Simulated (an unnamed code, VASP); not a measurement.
# HfSeS: VASP beside the unnamed code

Wanted: the spread between two codes on one cell, functional and k mesh. The cell is taken from a series of runs on this material, whose earlier steps may have relaxed, scaled, displaced or heated it; both programs get it as it stands.

Calculated with the unnamed code; plane waves, with VASP 6.6.1 beside it; PBEsol with D4.

## 1. The starting structure

The structure is trigonal, space group P3m1 (No. 156). Conventional cell: a = 3.625 Å, b = 3.625 Å, c = 5.874 Å, α = 90.00°, β = 90.00°, γ = 120.00°. Nearest to Hf lie 3 S at 2.52 Å and 3 Se at 2.65 Å. Se has 3 Hf at 2.65 Å nearest. Nearest to S lie 3 Hf at 2.52 Å. Farther neighbours and most contacts between anions are not listed.

As a file:

```cif
data_structure
_symmetry_space_group_name_H-M 'P3m1'
_symmetry_Int_Tables_number 156
_cell_length_a 3.6245
_cell_length_b 3.6245
_cell_length_c 5.8735
_cell_angle_alpha 90.000
_cell_angle_beta 90.000
_cell_angle_gamma 120.000
_cell_volume 66.82
loop_
_atom_site_label
_atom_site_type_symbol
_atom_site_symmetry_multiplicity
_atom_site_Wyckoff_symbol
_atom_site_fract_x
_atom_site_fract_y
_atom_site_fract_z
_atom_site_occupancy
Hf1 Hf 1 a 0.00000 0.00000 0.98724 1
Se1 Se 1 b 0.33333 0.66667 0.26466 1
S1 S 1 c 0.66667 0.33333 0.74809 1
```

## 2. VASP: zone-centre phonons, PBEsol with D4

Second derivatives magnify differences that forces hide, and they need a tight electronic threshold.

Lines of VASP's logs that name or quote its potential files are left out.

INCAR reads:

```
SYSTEM = HfSeS
PREC = Accurate
ENCUT = 500
EDIFF = 1E-08
NELM = 120
ISMEAR = -1
SIGMA = 0.1
LREAL = .FALSE.
ALGO = Normal
GGA = PS
IVDW = 13
NELECT = 22.03
NBANDS = 17
LASPH = .TRUE.
LORBIT = 11
LWAVE = .FALSE.
LCHARG = .FALSE.
ISIF = 2
IBRION = 6
NFREE = 2
POTIM = 0.015
NSW = 1
GGA_COMPAT = .FALSE.
KPAR = 2
```

POSCAR reads:

```
HfSeS
1.0
    3.6245334484     -0.0000002826      0.0000000000
   -1.8122664794      3.1389381845      0.0000000000
    0.0000000000      0.0000000000      5.8735382465
Hf Se S
1 1 1
Direct
    0.0000000000      0.0000000000      0.9872428837
    0.3333333333      0.6666666667      0.2646622932
    0.6666666667      0.3333333333      0.7480948231
```

KPOINTS reads:

```
Automatic mesh
0
Gamma
12 12 6
0 0 0
```

Potentials, in the order of the species: Hf_pv, Se and S (PBE family, release 64).

Launch:

```
$ mpirun -np 2 vasp_std
```

Numbers of over 12 decimals in the logs are rounded to 6 here.

The log of the run:

```text
[banner, memory and clock lines left out]
running    2 mpi-ranks, on    1 nodes
 distrk:  each k-point on    1 cores,    2 groups
 distr:  one band on    1 cores,    1 groups

 POSCAR found type information on POSCAR HfSeS
 POSCAR found :  3 types and       3 ions
|                                                                             |
|               ----> ADVICE to this user running VASP <----                  |
|                                                                             |
|     You enforced a specific xc type in the INCAR file but a different       |
|     [... a line on the potential file left out ...]
|     I HOPE YOU KNOW WHAT YOU ARE DOING!                                     |
|                                                                             |

 LDA part: xc-table for (Slater+PW92), standard interpolation
 POSCAR, INCAR and KPOINTS ok, starting setup
 FFT: planning ... GRIDC
 FFT: planning ... GRID_SOFT
 FFT: planning ... GRID
 WAVECAR not read
 entering main loop
       N       E                     dE             d eps       ncg     rms          rms(c)
DAV:   1     0.866020810623E+02    0.86602E+02   -0.10646E+04  3400   0.112E+03
DAV:   2    -0.195255776130E+02   -0.10613E+03   -0.10335E+03  4521   0.235E+02
DAV:   3    -0.243333090926E+02   -0.48077E+01   -0.47925E+01  4514   0.434E+01
DAV:   4    -0.243823278001E+02   -0.49019E-01   -0.48993E-01  4689   0.514E+00
DAV:   5    -0.243831636607E+02   -0.83586E-03   -0.83566E-03  4651   0.616E-01BRMIX: very serious problems
 the old and the new charge density differ
 old charge density:    22.00000 new   22.03000
BRMIX: very serious problems
 the old and the new charge density differ
 old charge density:    22.00000 new   22.03000
    0.509E+01
DAV:   6    -0.231111896009E+02    0.12720E+01   -0.35795E+00  3951   0.909E+00    0.365E+01
DAV:   7    -0.230461354354E+02    0.65054E-01   -0.13771E+00  4441   0.684E+00    0.303E+00
DAV:   8    -0.230020555203E+02    0.44080E-01   -0.17719E-01  3934   0.256E+00    0.170E+00
DAV:   9    -0.229983118991E+02    0.37436E-02   -0.28157E-02  4522   0.968E-01    0.494E-01
DAV:  10    -0.229984671703E+02   -0.15527E-03   -0.25274E-03  4174   0.280E-01    0.241E-01
DAV:  11    -0.229985093501E+02   -0.42180E-04   -0.17011E-04  4600   0.835E-02    0.231E-01
DAV:  12    -0.229984845117E+02    0.24838E-04   -0.72550E-05  3994   0.475E-02    0.371E-02
DAV:  13    -0.229984848422E+02   -0.33053E-06   -0.78191E-06  4651   0.160E-02    0.100E-02
DAV:  14    -0.229984847949E+02    0.47259E-07   -0.33780E-07  4363   0.372E-03    0.296E-03
DAV:  15    -0.229984847950E+02   -0.23419E-10   -0.44108E-08  4676   0.131E-03
   1 F= -.23523547E+02 E0= -.23518998E+02  d E =-.909821E-02
[... from here on, the cycles between the ionic steps are left out ...]
   2 F= -.23523081E+02 E0= -.23518533E+02  d E =-.909453E-02
   3 F= -.23523081E+02 E0= -.23518533E+02  d E =-.909452E-02
   5 F= -.23521608E+02 E0= -.23517005E+02  d E =-.920638E-02
   6 F= -.23523103E+02 E0= -.23518555E+02  d E =-.909698E-02
   7 F= -.23523103E+02 E0= -.23518555E+02  d E =-.909698E-02
   8 F= -.23521927E+02 E0= -.23517330E+02  d E =-.919490E-02
   9 F= -.23522777E+02 E0= -.23518264E+02  d E =-.902523E-02
  10 F= -.23522958E+02 E0= -.23518413E+02  d E =-.909069E-02
  11 F= -.23522958E+02 E0= -.23518413E+02  d E =-.909069E-02
  12 F= -.23522746E+02 E0= -.23518189E+02  d E =-.911461E-02
 Finite differences progress:
  Degree of freedom:   6/  6
  Displacement:        1/  2
  Total:              11/ 12
 bond charge predicted
       N       E                     dE             d eps       ncg     rms          rms(c)
DAV:   1    -0.229943249415E+02    0.33544E-02   -0.96950E-01  3403   0.449E+00    0.945E-01
DAV:   2    -0.229972582012E+02   -0.29333E-02   -0.37811E-02  4558   0.112E+00    0.496E-01
DAV:   3    -0.229971244772E+02    0.13372E-03   -0.77211E-04  4272   0.169E-01    0.217E-01
DAV:   4    -0.229971012437E+02    0.23233E-04   -0.16088E-04  4449   0.652E-02    0.728E-02
DAV:   5    -0.229971003734E+02    0.87023E-06   -0.12047E-05  4468   0.207E-02    0.194E-02
DAV:   6    -0.229970993708E+02    0.10027E-05   -0.20725E-06  4247   0.824E-03    0.128E-02
DAV:   7    -0.229970992051E+02    0.16567E-06   -0.14502E-06  3949   0.582E-03    0.403E-03
DAV:   8    -0.229970991824E+02    0.22750E-07   -0.23939E-07  4057   0.275E-03    0.117E-03
DAV:   9    -0.229970991935E+02   -0.11176E-07   -0.12160E-08  2349   0.753E-04    0.558E-04
DAV:  10    -0.229970991982E+02   -0.46434E-08   -0.30759E-09  1961   0.339E-04
  13 F= -.23522157E+02 E0= -.23517610E+02  d E =-.909238E-02
 Finite differences progress:
  Degree of freedom:   6/  6
  Displacement:        2/  2
  Total:              12/ 12
```

Parts of OUTCAR (step 2):

```text
NELECT = 22.03

 ion  position               nearest neighbor table
   1  0.000  0.000  0.987-   3 2.52   3 2.52   3 2.52   2 2.65   2 2.65   2 2.65
   2  0.333  0.667  0.265-   1 2.65   1 2.65   1 2.65
   3  0.667  0.333  0.748-   1 2.52   1 2.52   1 2.52

  LATTYP: Found a hexagonal cell.
 ALAT       =     3.6245334484
 C/A-ratio  =     1.6204949768

 Subroutine GETGRP returns: Found  6 space group operations
 (whereof  6 operations were pure point group operations)

The static configuration has the point symmetry C_3v.

 Found    100 irreducible k-points:

   k-points           NKPTS =    100   k-points in BZ     NKDIM =    100   number of bands    NBANDS=     17

   dimension x,y,z NGX =    28 NGY =   28 NGZ =   48
   dimension x,y,z NGXF=    56 NGYF=   56 NGZF=   96

   ENCUT  =  500.0 eV  36.75 Ry    6.06 a.u.   6.61  6.61 10.71*2*pi/ulx,y,z

 k-points in reciprocal lattice and weights: Automatic mesh
   0.00000000  0.00000000  0.00000000       0.001
   0.08333333  0.00000000  0.00000000       0.007
   0.16666667 -0.00000000  0.00000000       0.007
   0.25000000  0.00000000  0.00000000       0.007
   0.33333333  0.00000000  0.00000000       0.007
   0.41666667  0.00000000  0.00000000       0.007
   0.50000000  0.00000000  0.00000000       0.003
   0.08333333  0.08333333  0.00000000       0.007
   0.16666667  0.08333333  0.00000000       0.014
[...]
0.33333333  0.25000000  0.50000000       0.014
   0.33333333  0.33333333  0.50000000       0.002

 average (electrostatic) potential at core
       1 -38.5842       2 -53.5100       3 -87.2612

 E-fermi :   4.2507

 k-point     1 :       0.0000    0.0000    0.0000
  band No.  band energies     occupation
    ...
      7       0.9023      2.00000
      8       0.9023      2.00000
      9       3.7953      1.97917
     10       3.8922      1.94603
     11       3.8922      1.94603
     12       5.4078      0.00002
     13       5.4078      0.00002
     14       5.7395      0.00000
     15       8.5326      0.00000
     16       8.6712      0.00000
    ...

 k-point     2 :       0.0833    0.0000    0.0000
  band No.  band energies     occupation
    ...
      7       0.7764      2.00000
      8       0.9382      2.00000
      9       3.2241      1.99993
     10       3.6298      1.99598
     11       3.7723      1.98340
     12       5.4097      0.00002
     13       5.6889      0.00000
     14       5.9114      0.00000
     15       8.3270      0.00000
     16       8.6757      0.00000
    ...

 k-point     3 :       0.1667   -0.0000    0.0000
  band No.  band energies     occupation
    ...
      7       0.5003      2.00000
      8       1.0248      2.00000
      9       2.0283      2.00000
     10       3.1708      1.99996
     11       3.5393      1.99837
     12       5.1825      0.00018
     13       6.1826      0.00000
     14       6.2637      0.00000
     15       8.4461      0.00000
     16       8.7823      0.00000
    ...

  DFT-D4 for vdW energy calculation

  Edisp (eV):   -0.52506

  Total      -0.10265    -0.10265    -0.01138    -0.00000    -0.00000     0.00000
  in kB      -2.46104    -2.46104    -0.27279    -0.00000    -0.00000     0.00000
  external pressure =       -1.73 kB  Pullay stress =        0.00 kB

  energy-cutoff  :      500.00
  volume of cell :       66.82
      direct lattice vectors                 reciprocal lattice vectors
     3.624533448 -0.000000283  0.000000000     0.275897590  0.159289519  0.000000000
    -1.812266479  3.138938185  0.000000000     0.000000025  0.318579082  0.000000000
     0.000000000  0.000000000  5.873538246     0.000000000  0.000000000  0.170255127

 POSITION                                       TOTAL-FORCE (eV/Angst)
 -----------------------------------------------------------------------------------
      0.00000      0.00000      5.79861        -0.000000     -0.000000     -0.104403
      0.00000      2.09263      1.55450         0.000000      0.000000     -0.060738
      1.81227      1.04631      4.37896         0.000000     -0.000000      0.165141
 -----------------------------------------------------------------------------------
    total drift:                                0.000000      0.000000      0.000173

  FREE ENERGIE OF THE ION-ELECTRON SYSTEM (eV)
  ---------------------------------------------------
  free  energy   TOTEN  =       -23.5221565237 eV

  energy  without entropy=      -23.5130641463  energy(sigma->0) =      -23.51761034

 Eigenvectors and eigenvalues of the dynamical matrix
 ----------------------------------------------------

   1 f  =    9.179232 THz    57.674814 2PiTHz  306.186211 cm-1    37.962235 meV
             X         Y         Z           dx          dy          dz
      0.000000  0.000000  5.798609     0.000000   -0.000000   -0.346587
      0.000000  2.092625  1.554504     0.000000   -0.000000   -0.074743
      1.812267  1.046313  4.393964    -0.000000    0.000000    0.935035

   2 f  =    6.770802 THz    42.542202 2PiTHz  225.849635 cm-1    28.001773 meV
             X         Y         Z           dx          dy          dz
      0.000000  0.000000  5.798609    -0.106442   -0.144907   -0.000000
      0.000000  2.092625  1.554504    -0.190562   -0.259427    0.000000
      1.812267  1.046313  4.393964     0.550292    0.749156   -0.000000

   3 f  =    6.770802 THz    42.542202 2PiTHz  225.849635 cm-1    28.001773 meV
             X         Y         Z           dx          dy          dz
      0.000000  0.000000  5.798609    -0.144907    0.106442    0.000000
      0.000000  2.092625  1.554504    -0.259427    0.190562   -0.000000
      1.812267  1.046313  4.393964     0.749156   -0.550292    0.000000

   4 f  =    6.703032 THz    42.116391 2PiTHz  223.589075 cm-1    27.721500 meV
             X         Y         Z           dx          dy          dz
      0.000000  0.000000  5.798609    -0.000000    0.000000   -0.513254
      0.000000  2.092625  1.554504    -0.000000    0.000000    0.849472
      1.812267  1.046313  4.393964     0.000000   -0.000000   -0.122342

   5 f  =    3.456558 THz    21.718194 2PiTHz  115.298364 cm-1    14.295169 meV
             X         Y         Z           dx          dy          dz
      0.000000  0.000000  5.798609    -0.350876   -0.477659   -0.000000
      0.000000  2.092625  1.554504     0.467470    0.636382   -0.000000
      1.812267  1.046313  4.393964     0.094013    0.127982   -0.000000

   6 f  =    3.456558 THz    21.718194 2PiTHz  115.298364 cm-1    14.295169 meV
             X         Y         Z           dx          dy          dz
      0.000000  0.000000  5.798609    -0.477659    0.350876   -0.000000
      0.000000  2.092625  1.554504     0.636382   -0.467470    0.000000
      1.812267  1.046313  4.393964     0.127982   -0.094013   -0.000000

   7 f/i=    0.000607 THz     0.003817 2PiTHz    0.020262 cm-1     0.002512 meV
             X         Y         Z           dx          dy          dz
      0.000000  0.000000  5.798609     0.000000   -0.000000   -0.785142
      0.000000  2.092625  1.554504     0.000000   -0.000000   -0.522313
      1.812267  1.046313  4.393964     0.000000   -0.000000   -0.332778

   8 f/i=    0.000703 THz     0.004414 2PiTHz    0.023433 cm-1     0.002905 meV
             X         Y         Z           dx          dy          dz
      0.000000  0.000000  5.798609     0.624975   -0.475191    0.000000
      0.000000  2.092625  1.554504     0.415826   -0.316168    0.000000
      1.812267  1.046313  4.393964     0.264885   -0.201402    0.000000

   9 f/i=    0.000703 THz     0.004414 2PiTHz    0.023433 cm-1     0.002905 meV
             X         Y         Z           dx          dy          dz
      0.000000  0.000000  5.798609    -0.475191   -0.624975    0.000000
      0.000000  2.092625  1.554504    -0.316168   -0.415826    0.000000
      1.812267  1.046313  4.393964    -0.201402   -0.264885    0.000000

 ELASTIC MODULI CONTR FROM IONIC RELAXATION (kBar)
 Direction    XX          YY          ZZ          XY          YZ          ZX
 --------------------------------------------------------------------------------
 XX        -464.8378   -277.0077   -615.8261     -0.0000    251.9597      0.0001
 YY        -277.0077   -464.8378   -615.8261     -0.0000   -251.9597     -0.0001
 ZZ        -615.8261   -615.8261  -1042.3627     -0.0000     -0.0000     -0.0000
 XY          -0.0000     -0.0000     -0.0000    -93.9151     -0.0001    251.9595
 YZ         251.9597   -251.9597     -0.0000     -0.0001   -692.1392     -0.0000
 ZX           0.0001     -0.0001     -0.0000    251.9595     -0.0000   -692.1381
 --------------------------------------------------------------------------------

 total charge
# of ion       s       p       d       tot
------------------------------------------
    1        0.314   6.523   1.503   8.340
    2        1.466   2.406   0.036   3.907
    3        1.337   2.407   0.000   3.744
--------------------------------------------------
tot          3.117  11.337   1.539  15.992

[... 3 further parts left out ...]
```

The cell is charged against a uniform background.

Levels, forces or a CONTCAR printed for this step are those of its last displaced cell, not of the structure at rest.

(Part 1 of 2 ends here.)

[Lines on the potential files, build, host, timing and source positions are cut from VASP's logs without a mark.]

[Logs are printed without paths, hosts, clocks, repeated set-up lines and the standing remarks that a program may print on its own settings, such as how far it seeks lower states.]

[Hosts, paths, dates, database ids (printed as entryN), source tags and the programs' standing remarks are cut or masked in the printed files.]

[VASP runs that did not converge can be left out without a line of their own.]
